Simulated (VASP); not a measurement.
# NbB2 with LDA: from relaxation to properties, part 2 of 4

Aim: relax NbB2 with LDA, compute its properties on that cell and hold them against experiment. The start is a cell from a database of measured crystal structures.

VASP 6.6.1; LDA; plane waves and PAW (Nb_sv, B).

Still holding for the runs below: This run has no spin polarisation. Its electron count is odd, so without a moment it is a metal by construction. The k-mesh is coarse for a metal.

So far. Step 2 (Full relaxation (LDA)): It ends with forces that vanish by symmetry and a pressure of 0.07 GPa. The volume lies -2.1 % from that of the database's start, which holds the thermal and zero-point expansion of its experiment. Step 3 (Second relaxation): It ends with forces that vanish by symmetry and a pressure of -0.01 GPa. The volume moved by under 0.01 %: the run met its threshold at the first step. The relaxed cell has a = 3.065, c = 3.297 Å (conventional setting).

## (4) Density, ELF and potential (LDA)

The relaxed cell gets a fresh self-consistent run, on a basis set for its own volume, to fix the density and to check the remaining stress.

INCAR

```
SYSTEM = NbB2
PREC = Accurate
ENCUT = 420
EDIFF = 1E-06
NELM = 100
ISMEAR = 0
SIGMA = 0.05
LREAL = .FALSE.
ALGO = Normal
GGA = CA
NBANDS = 15
LASPH = .TRUE.
LORBIT = 11
LWAVE = .FALSE.
LCHARG = .TRUE.
ISIF = 2
LELF = .TRUE.
LVHAR = .TRUE.
```

POSCAR

```
NbB2
1.0
    3.0645863196      0.0000000000      0.0000000000
   -1.5322931598      2.6540096049      0.0000000000
    0.0000000000      0.0000000000      3.2971375299
Nb B
1 2
Direct
    0.0000000000      0.0000000000      0.0000000000
    0.3333333333      0.6666666667      0.5000000000
    0.6666666667      0.3333333333      0.5000000000
```

KPOINTS

```
Automatic mesh
0
Gamma
8 8 7
0 0 0
```

The projector-augmented-wave data sets are Nb_sv and B (LDA family, release 64).

On the command line:

```bash
mpirun -np 2 vasp_std
```

Output:

```text
[banner, memory and clock lines left out]
running    2 mpi-ranks, on    1 nodes
 distrk:  each k-point on    2 cores,    1 groups
 distr:  one band on    1 cores,    2 groups

 POSCAR found type information on POSCAR NbB
 POSCAR found :  2 types and       3 ions
 LDA part: xc-table for (Slater(with rela. corr.)+CA(PZ))
 , standard interpolation
|                                                                             |
|           W    W    AA    RRRRR   N    N  II  N    N   GGGG   !!!           |
|           W    W   A  A   R    R  NN   N  II  NN   N  G    G  !!!           |
|           W    W  A    A  R    R  N N  N  II  N N  N  G       !!!           |
|           W WW W  AAAAAA  RRRRR   N  N N  II  N  N N  G  GGG   !            |
|           WW  WW  A    A  R   R   N   NN  II  N   NN  G    G                |
|           W    W  A    A  R    R  N    N  II  N    N   GGGG   !!!           |
|                                                                             |
|     The number of bands has been changed from the values supplied in        |
|     The orbitals not found in the WAVECAR file will be initialized with     |
|     random numbers, which is usually adequate. For correlated               |
|     calculations, however, you should redo the groundstate calculation.     |
|     I found NBANDS = 15. Now, NBANDS = 16.                                  |
|                                                                             |

 POSCAR, INCAR and KPOINTS ok, starting setup
 FFT: planning ... GRIDC
 FFT: planning ... GRID_SOFT
 FFT: planning ... GRID
 WAVECAR not read
 entering main loop
       N       E                     dE             d eps       ncg     rms          rms(c)
DAV:   1     0.119349227822E+03    0.11935E+03   -0.87106E+03  1280   0.100E+03
DAV:   2    -0.273112099924E+02   -0.14666E+03   -0.14188E+03  1680   0.371E+02
DAV:   3    -0.319141952955E+02   -0.46030E+01   -0.45617E+01  1904   0.579E+01
DAV:   4    -0.320833646277E+02   -0.16917E+00   -0.16909E+00  1752   0.101E+01
DAV:   5    -0.320880631763E+02   -0.46985E-02   -0.46981E-02  1984   0.150E+00    0.123E+01
DAV:   6    -0.285432453000E+02    0.35448E+01   -0.13057E+01  2120   0.272E+01    0.285E+00
DAV:   7    -0.285547588530E+02   -0.11514E-01   -0.44006E-01  1536   0.578E+00    0.202E+00
DAV:   8    -0.285510373004E+02    0.37216E-02   -0.56645E-02  2368   0.188E+00    0.356E-01
DAV:   9    -0.285507521733E+02    0.28513E-03   -0.29574E-03  1720   0.509E-01    0.111E-01
DAV:  10    -0.285506712357E+02    0.80938E-04   -0.60876E-04  1768   0.237E-01    0.266E-02
DAV:  11    -0.285506568709E+02    0.14365E-04   -0.47336E-05  1848   0.795E-02    0.160E-02
DAV:  12    -0.285506558501E+02    0.10208E-05   -0.26903E-06  1512   0.153E-02    0.217E-03
DAV:  13    -0.285506558714E+02   -0.21331E-07   -0.26964E-07   992   0.568E-03
   1 F= -.28550656E+02 E0= -.28549295E+02  d E =-.272155E-02
```

Wall time 4.2 s (2 MPI ranks of Intel Xeon 6975P-C (Granite Rapids), shared host); peak memory 0.22 GiB; 6.4 s of CPU time.

Parts of OUTCAR (step 4):

```text
The static configuration has the point symmetry D_6h.

 Found     40 irreducible k-points:

   k-points           NKPTS =     40   k-points in BZ     NKDIM =     40   number of bands    NBANDS=     16

   NELECT =      19.0000    total number of electrons

 E-fermi :  12.9505

 k-point     1 :       0.0000    0.0000    0.0000
  band No.  band energies     occupation
    ...
      5      -1.4043      2.00000
      6       8.5016      2.00000
      7       8.5353      2.00000
      8       8.5353      2.00000
      9       9.7115      2.00000
     10      14.2330      0.00000
     11      14.2330      0.00000
     12      16.0778      0.00000
     13      16.0778      0.00000
     14      17.3397      0.00000
    ...

 k-point     2 :       0.1250    0.0000    0.0000
  band No.  band energies     occupation
    ...
      5      -1.0796      2.00000
      6       7.7919      2.00000
      7       8.6275      2.00000
      8       8.7445      2.00000
      9       9.2061      2.00000
     10      14.0722      0.00000
     11      14.6962      0.00000
     12      14.9510      0.00000
     13      15.1097      0.00000
     14      18.4409      0.00000
    ...

  Total       -0.0068004     -0.0068004      0.0120635      0.0000000      0.0000000      0.0000000
  in kB       -0.4062886     -0.4062886      0.7207288      0.0000000      0.0000000      0.0000000
  external PRESSURE =      -0.0306162 kB  Pullay stress =       0.0000000 kB

 POSITION                                       TOTAL-FORCE (eV/Angst)
 -----------------------------------------------------------------------------------
      0.00000      0.00000      0.00000         0.000000     -0.000000      0.000000
     -0.00000      1.76934      1.64857         0.000000      0.000000      0.000000
      1.53229      0.88467      1.64857        -0.000000     -0.000000      0.000000
 -----------------------------------------------------------------------------------
    total drift:                               -0.000000      0.000000      0.000000

  FREE ENERGIE OF THE ION-ELECTRON SYSTEM (eV)
  ---------------------------------------------------
  free  energy   TOTEN  =       -28.5506558714 eV

  energy  without entropy=      -28.5479343225  energy(sigma->0) =      -28.54929510

[... 11 parts as in an earlier step ...]

[... 2 further parts left out ...]
```

This step gave:

| Property | Result |
| --- | --- |
| SCF cycles | 13 |
| bands | 16 |
| pressure | -0.003062 GPa |

Valence electrons inside each PAW sphere by angular momentum. Sphere charges, by row:

| atom | s (e) | p (e) | d (e) | tot (e) |
| --- | --- | --- | --- | --- |
| Nb1 | 2.157 | 6.064 | 2.621 | 10.84 |
| B2 | 0.671 | 1.34 | 0 | 2.011 |
| B3 | 0.671 | 1.34 | 0 | 2.011 |

ELF in the ab plane at fractional z = 0.500, with atoms of B within 0.2 Å of it. It is the smooth field of the valence electrons, not physical close to the nuclei.

Values, 16 rows by 16 columns:
```
0.19 0.23 0.30 0.43 0.57 0.69 0.76 0.80 0.80 0.76 0.69 0.57 0.43 0.30 0.23 0.19
0.25 0.30 0.40 0.51 0.60 0.64 0.65 0.65 0.65 0.64 0.60 0.51 0.40 0.30 0.25 0.23
0.35 0.43 0.51 0.55 0.51 0.41 0.33 0.33 0.42 0.51 0.55 0.51 0.43 0.35 0.30 0.30
0.49 0.57 0.60 0.51 0.31 0.11 0.05 0.11 0.30 0.51 0.60 0.57 0.49 0.43 0.40 0.43
0.65 0.69 0.64 0.41 0.11 0.01 0.01 0.11 0.41 0.64 0.69 0.65 0.57 0.51 0.51 0.57
0.76 0.76 0.65 0.33 0.05 0.01 0.05 0.33 0.65 0.76 0.76 0.69 0.60 0.55 0.60 0.69
0.82 0.80 0.65 0.33 0.11 0.11 0.33 0.65 0.80 0.82 0.76 0.64 0.51 0.51 0.64 0.76
0.84 0.80 0.65 0.42 0.30 0.41 0.65 0.80 0.84 0.80 0.65 0.41 0.30 0.42 0.65 0.80
0.82 0.76 0.64 0.51 0.51 0.64 0.76 0.82 0.80 0.65 0.33 0.11 0.11 0.33 0.65 0.80
0.76 0.69 0.60 0.55 0.60 0.69 0.76 0.76 0.65 0.33 0.05 0.01 0.05 0.33 0.65 0.76
0.65 0.57 0.51 0.51 0.57 0.65 0.69 0.64 0.41 0.11 0.01 0.01 0.11 0.41 0.64 0.69
0.49 0.43 0.40 0.43 0.49 0.57 0.60 0.51 0.30 0.11 0.05 0.11 0.31 0.51 0.60 0.57
0.35 0.30 0.30 0.35 0.43 0.51 0.55 0.51 0.42 0.33 0.33 0.41 0.51 0.55 0.51 0.43
0.25 0.23 0.25 0.30 0.40 0.51 0.60 0.64 0.65 0.65 0.65 0.64 0.60 0.51 0.40 0.30
0.19 0.19 0.23 0.30 0.43 0.57 0.69 0.76 0.80 0.80 0.76 0.69 0.57 0.43 0.30 0.23
0.18 0.19 0.25 0.35 0.49 0.65 0.76 0.82 0.84 0.82 0.76 0.65 0.49 0.35 0.25 0.19
```
Columns run along a (3.1 Å), rows up along b (3.1 Å). Atoms in or near the plane, at fractional coordinates: B at (0.33, 0.67), B at (0.67, 0.33).

Electrostatic potential energy in the ab plane at fractional z = 0.500, with atoms of B within 0.2 Å of it. With pseudopotentials it is smooth inside the atoms' cores, unlike the true potential.

Ten even steps from '_' (-34 eV) to '@' (-1 eV):
```
@@@@@@@@@@%%##****##%%@@@@@@@@@@
@@@@@@@@%%==::..::==%%@@@@@@@@@@
@@@@@@##--________--##@@@@@@@@@@
@@@@%%--__--**--__--%%@@@@@@@@@@
@@%%==__--@@@@--__==%%@@@@@@@@@@
%%##::__**@@**__::##%%%%%%##%%%%
%%**..__----__..**%%##==----==##
%%**::______::**%%**::______::**
%%##==----==##%%**..__----__..**
%%%%%%##%%%%%%##::__**@@**__::##
@@@@@@@@@@@@%%==__--@@@@--__==%%
@@@@@@@@@@@@%%--__--**--__--%%@@
@@@@@@@@@@@@##--________--##@@@@
@@@@@@@@@@@@%%==::..::==%%@@@@@@
@@@@@@@@@@@@%%##****##%%@@@@@@@@
@@@@@@@@@@@@%%%%%%%%%%@@@@@@@@@@
```
Columns run along a (3.1 Å; values clipped at the 3rd and 97th percentile), rows up along b (3.1 Å). Atoms in or near the plane, at fractional coordinates: B at (0.33, 0.67), B at (0.67, 0.33).

Valence density in the ab plane at fractional z = 0.500, with atoms of B within 0.2 Å of it. It is the smooth field of the valence electrons, not physical close to the nuclei.

Values in e/Å³, 16 rows by 16 columns:
```
0.21 0.23 0.27 0.33 0.43 0.56 0.69 0.78 0.78 0.69 0.56 0.43 0.33 0.27 0.23 0.21
0.24 0.27 0.32 0.41 0.53 0.67 0.78 0.82 0.78 0.67 0.53 0.41 0.32 0.27 0.24 0.23
0.29 0.33 0.41 0.52 0.65 0.74 0.77 0.77 0.74 0.65 0.52 0.41 0.33 0.29 0.27 0.27
0.37 0.43 0.53 0.65 0.71 0.65 0.58 0.65 0.71 0.65 0.53 0.43 0.37 0.33 0.32 0.33
0.48 0.56 0.67 0.74 0.65 0.45 0.45 0.65 0.74 0.67 0.56 0.48 0.43 0.41 0.41 0.43
0.61 0.69 0.78 0.77 0.58 0.45 0.58 0.77 0.78 0.69 0.61 0.56 0.53 0.52 0.53 0.56
0.72 0.78 0.82 0.77 0.65 0.65 0.77 0.82 0.78 0.72 0.69 0.67 0.65 0.65 0.67 0.69
0.77 0.78 0.78 0.74 0.71 0.74 0.78 0.78 0.77 0.78 0.78 0.74 0.71 0.74 0.78 0.78
0.72 0.69 0.67 0.65 0.65 0.67 0.69 0.72 0.78 0.82 0.77 0.65 0.65 0.77 0.82 0.78
0.61 0.56 0.53 0.52 0.53 0.56 0.61 0.69 0.78 0.77 0.58 0.45 0.58 0.77 0.78 0.69
0.48 0.43 0.41 0.41 0.43 0.48 0.56 0.67 0.74 0.65 0.45 0.45 0.65 0.74 0.67 0.56
0.37 0.33 0.32 0.33 0.37 0.43 0.53 0.65 0.71 0.65 0.58 0.65 0.71 0.65 0.53 0.43
0.29 0.27 0.27 0.29 0.33 0.41 0.52 0.65 0.74 0.77 0.77 0.74 0.65 0.52 0.41 0.33
0.24 0.23 0.24 0.27 0.32 0.41 0.53 0.67 0.78 0.82 0.78 0.67 0.53 0.41 0.32 0.27
0.21 0.21 0.23 0.27 0.33 0.43 0.56 0.69 0.78 0.78 0.69 0.56 0.43 0.33 0.27 0.23
0.20 0.21 0.24 0.29 0.37 0.48 0.61 0.72 0.77 0.72 0.61 0.48 0.37 0.29 0.24 0.21
```
Columns run along a (3.1 Å), rows up along b (3.1 Å). Atoms in or near the plane, at fractional coordinates: B at (0.33, 0.67), B at (0.67, 0.33).

In this run the pressure is 0.00 GPa, small enough to go on.

## (5) Band structure (LDA)

The mesh alone shows little of the dispersion and can miss band extrema, so KPOINTS_OPT adds a path through the symmetry points after the self-consistent cycle.

INCAR

```
SYSTEM = NbB2
PREC = Accurate
ENCUT = 420
EDIFF = 1E-06
NELM = 100
ISMEAR = 0
SIGMA = 0.05
LREAL = .FALSE.
ALGO = Normal
GGA = CA
NBANDS = 22
LASPH = .TRUE.
LORBIT = 11
LWAVE = .FALSE.
LCHARG = .FALSE.
KPAR = 2
```

POSCAR is that of step 4.

KPOINTS is that of step 4.

KPOINTS_OPT

```
Line mode
16
Line-mode
Reciprocal
  0.00000000   0.00000000   0.00000000 GAMMA
  0.50000000   0.00000000   0.00000000 M

  0.50000000   0.00000000   0.00000000 M
  0.33333333   0.33333333   0.00000000 K

  0.33333333   0.33333333   0.00000000 K
  0.00000000   0.00000000   0.00000000 GAMMA

  0.00000000   0.00000000   0.00000000 GAMMA
  0.00000000   0.00000000   0.50000000 A

  0.00000000   0.00000000   0.50000000 A
  0.50000000   0.00000000   0.50000000 L

  0.50000000   0.00000000   0.50000000 L
  0.33333333   0.33333333   0.50000000 H

  0.33333333   0.33333333   0.50000000 H
  0.00000000   0.00000000   0.50000000 A

  0.50000000   0.00000000   0.50000000 L
  0.50000000   0.00000000   0.00000000 M

  0.33333333   0.33333333   0.00000000 K
  0.33333333   0.33333333   0.50000000 H
```

On the command line:

```bash
mpirun -np 2 vasp_std
```

Output:

```text
[... set-up lines as in an earlier step ...]
 entering main loop
       N       E                     dE             d eps       ncg     rms          rms(c)
DAV:   1     0.124113702423E+03    0.12411E+03   -0.80828E+03  1760   0.728E+02
DAV:   2    -0.270307339594E+02   -0.15114E+03   -0.14385E+03  2038   0.284E+02
DAV:   3    -0.319842337555E+02   -0.49535E+01   -0.48778E+01  2646   0.496E+01
DAV:   4    -0.320849072860E+02   -0.10067E+00   -0.10034E+00  2218   0.599E+00
DAV:   5    -0.320881303656E+02   -0.32231E-02   -0.32224E-02  2590   0.102E+00    0.123E+01
DAV:   6    -0.285569625619E+02    0.35312E+01   -0.86827E+00  2712   0.198E+01    0.286E+00
DAV:   7    -0.285568510040E+02    0.11156E-03   -0.30226E-01  2214   0.400E+00    0.208E+00
DAV:   8    -0.285508105628E+02    0.60404E-02   -0.29565E-02  3122   0.113E+00    0.287E-01
DAV:   9    -0.285506807241E+02    0.12984E-03   -0.12864E-03  2096   0.245E-01    0.102E-01
DAV:  10    -0.285506630671E+02    0.17657E-04   -0.20939E-04  2500   0.109E-01    0.225E-02
DAV:  11    -0.285506568810E+02    0.61861E-05   -0.12034E-05  2530   0.358E-02    0.158E-02
DAV:  12    -0.285506559080E+02    0.97301E-06   -0.13572E-06  1828   0.812E-03
   1 F= -.28550656E+02 E0= -.28549295E+02  d E =-.272141E-02
 Start KPOINTS_OPT (optional k-point list driver)
k-point batch [1-40\144]
       N       E                     dE             ncg
DAV:   1     0.100219768087E+04   -0.20269E+05     1768
DAV:   2    -0.494690612423E+04   -0.59491E+04     2004
DAV:   3    -0.514801343816E+04   -0.20111E+03     2582
DAV:   4    -0.515281055911E+04   -0.47971E+01     2192
DAV:   5    -0.515295369619E+04   -0.14314E+00     2514
DAV:   6    -0.515295517939E+04   -0.14832E-02     2206
DAV:   7    -0.515295520660E+04   -0.27203E-04     2350
DAV:   8    -0.515295520692E+04   -0.32699E-06     1512
[...]
k-point batch [121-144\144]
       N       E                     dE             ncg
DAV:   1     0.103635759475E+05   -0.17340E+05     1064
DAV:   2     0.684676763298E+04   -0.35168E+04     1176
DAV:   3     0.674045923931E+04   -0.10631E+03     1588
DAV:   4     0.673770366779E+04   -0.27556E+01     1338
DAV:   5     0.673762298464E+04   -0.80683E-01     1580
DAV:   6     0.673762179788E+04   -0.11868E-02     1376
DAV:   7     0.673762178464E+04   -0.13233E-04     1506
DAV:   8     0.673762178451E+04   -0.12955E-06     1004
```

Run time: 11 s. Hardware: 2 MPI ranks; peak memory 0.27 GiB; 18 s of CPU time.

Parts of OUTCAR (step 5):

```text
   k-points           NKPTS =     40   k-points in BZ     NKDIM =     40   number of bands    NBANDS=     22

   NELECT =      19.0000    total number of electrons

 E-fermi :  12.9505

 k-point     1 :       0.0000    0.0000    0.0000
  band No.  band energies     occupation
    ...
      5      -1.4044      2.00000
      6       8.5017      2.00000
      7       8.5353      2.00000
      8       8.5353      2.00000
      9       9.7114      2.00000
     10      14.2330      0.00000
     11      14.2330      0.00000
     12      16.0778      0.00000
     13      16.0778      0.00000
     14      17.3395      0.00000
    ...

  Total       -0.0088171     -0.0088171      0.0098259      0.0000000      0.0000000      0.0000000
  in kB       -0.5267766     -0.5267766      0.5870474      0.0000000      0.0000000      0.0000000
  external PRESSURE =      -0.1555020 kB  Pullay stress =       0.0000000 kB

 POSITION                                       TOTAL-FORCE (eV/Angst)
 -----------------------------------------------------------------------------------
      0.00000      0.00000      0.00000         0.000000      0.000000      0.000000
     -0.00000      1.76934      1.64857         0.000000     -0.000000      0.000000
      1.53229      0.88467      1.64857        -0.000000      0.000000      0.000000
 -----------------------------------------------------------------------------------
    total drift:                               -0.000000      0.000000      0.000000

  FREE ENERGIE OF THE ION-ELECTRON SYSTEM (eV)
  ---------------------------------------------------
  free  energy   TOTEN  =       -28.5506559080 eV

  energy  without entropy=      -28.5479344932  energy(sigma->0) =      -28.54929520

[... 8 parts as in an earlier step ...]

[... 8 further parts left out ...]
```

Spin-orbit coupling is off here; it would split degenerate levels.

Numbers from this step:

* SCF cycles: 12
* bands: 22
* pressure: -0.01555 GPa

Electronic bands along the path, in eV, zero at the Fermi level; # counts the bands kept:

| point | #1 | #2 | #3 | #4 | #5 | #6 | #7 | #8 |
| --- | --- | --- | --- | --- | --- | --- | --- | --- |
| Γ | -4.45 | -4.42 | -4.42 | -3.24 | 1.28 | 1.28 | 3.13 | 3.13 |
| 0.53 of the way | -6.94 | -4.69 | -4.21 | -3.97 | 0.71 | 0.93 | 1.81 | 2.63 |
| M | -9.74 | -5.42 | -4.61 | -4.32 | 0.31 | 1.70 | 2.69 | 3.30 |
| 0.47 of the way | -9.60 | -6.48 | -5.09 | -2.47 | -1.84 | 1.50 | 2.65 | 4.39 |
| K | -9.10 | -8.67 | -3.95 | -3.95 | -0.01 | -0.01 | 1.14 | 7.48 |
| 0.47 of the way | -7.14 | -5.52 | -4.78 | -2.81 | -0.54 | 0.00 | 2.64 | 4.61 |
| Γ | -4.45 | -4.42 | -4.42 | -3.24 | 1.28 | 1.28 | 3.13 | 3.13 |
| 0.53 of the way | -6.89 | -3.62 | -3.62 | -1.12 | -0.86 | -0.86 | 1.11 | 1.11 |
| A | -8.72 | -2.03 | -2.03 | -1.79 | -1.79 | -1.24 | -1.24 | 0.53 |
| 0.53 of the way | -6.90 | -6.37 | -5.38 | -3.50 | 0.63 | 1.34 | 1.73 | 2.98 |
| L | -8.20 | -6.39 | -5.97 | -3.37 | 2.15 | 3.06 | 3.77 | 5.15 |
| 0.47 of the way | -8.89 | -6.29 | -5.43 | -3.72 | 2.19 | 3.63 | 4.13 | 5.21 |
| H | -10.25 | -6.27 | -4.37 | -4.37 | 2.25 | 4.82 | 4.82 | 5.22 |
| 0.47 of the way | -7.11 | -6.31 | -5.64 | -3.94 | 1.06 | 1.79 | 2.41 | 3.60 |
| A | -8.72 | -2.03 | -2.03 | -1.79 | -1.79 | -1.24 | -1.24 | 0.53 |
| jump to L | -8.20 | -6.39 | -5.97 | -3.37 | 2.15 | 3.06 | 3.77 | 5.15 |
| 0.53 of the way | -9.80 | -5.47 | -4.71 | -4.36 | 0.51 | 2.37 | 2.85 | 4.60 |
| M | -9.74 | -5.42 | -4.61 | -4.32 | 0.31 | 1.70 | 2.69 | 3.30 |
| jump to K | -9.10 | -8.67 | -3.95 | -3.95 | -0.01 | -0.01 | 1.14 | 7.48 |
| 0.53 of the way | -9.77 | -7.46 | -4.29 | -4.29 | 1.71 | 2.34 | 2.34 | 6.32 |
| H | -10.25 | -6.27 | -4.37 | -4.37 | 2.25 | 4.82 | 4.82 | 5.22 |

Of the projections kept (Nb, B), the largest for each band there; the rest of the weight can lie on other orbitals:

```csv
point,#1,#2,#3,#4,#5,#6,#7,#8
Γ,Nb 0.99,B 0.54,B 0.54,B 0.86,Nb 1.00,Nb 1.00,Nb 0.58,Nb 0.58
M,B 0.89,Nb 0.60,Nb 0.89,B 0.95,Nb 1.00,B 0.94,Nb 0.97,Nb 0.84
K,B 0.84,B 0.69,Nb 0.64,Nb 0.64,Nb 0.79,Nb 0.79,Nb 0.83,Nb 0.56
Γ,Nb 0.99,B 0.54,B 0.54,B 0.86,Nb 1.00,Nb 1.00,Nb 0.58,Nb 0.58
A,B 0.53,B 1.00,B 1.00,Nb 0.81,Nb 0.81,Nb 1.00,Nb 1.00,Nb 0.89
L,B 0.90,B 0.66,Nb 0.73,B 0.71,Nb 0.97,Nb 1.00,B 0.88,Nb 0.71
```

There is no gap at this level.

(Continued in part 3 of 4.)

[Lines on the potential files, build, host, timing and source positions are cut from VASP's logs without a mark.]

[Logs are printed without paths, hosts, clocks, repeated set-up lines and the standing remarks that a program may print on its own settings, such as how far it seeks lower states.]

[Hosts, paths, dates, database ids (printed as entryN), source tags and the programs' standing remarks are cut or masked in the printed files.]

[A measured line is paired with the nearest computed mode of its activity, which favours agreement.]

[In band tables of VASP the shares of atoms and orbitals are scaled to a sum of 1 inside the atoms' spheres.]
